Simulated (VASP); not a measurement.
Energy against volume of AuZn (CsCl type). Level of theory: SCAN meta-GGA, VASP's PBE PAW potentials (set 64) (plane waves; VASP).

```
V (Å³/atom)  E (eV/atom)
-----------  -----------
14.334         -41.57859
14.791         -41.60015
15.249         -41.60702
15.706         -41.60034
16.163         -41.58164
```

### Question
Fit a third-order Birch-Murnaghan equation of state.

### Answer

```
Quantity                                        Result
---------------------------------------  -------------
volume per atom                          15.24 Å³/atom
bulk modulus                                   157 GPa
pressure derivative of the bulk modulus           2.30
lattice constant a                          5.904 bohr
```

Measured: bulk modulus 131 GPa (computed value off by +19.5 %), as given by Niraj K. Nepal et al., Physical Review B (2020), arXiv:2007.11150. The calculation is for a static lattice, while the measured bulk modulus holds thermal and zero-point effects, which are part of the difference.

The fitted pressure derivative is unusually low for such a metal. It hangs on small differences between five energies, so numerical noise can shift it strongly, and it shouldn't be taken as a property of AuZn. The compound is AuZn in the CsCl type structure. It was relaxed first.
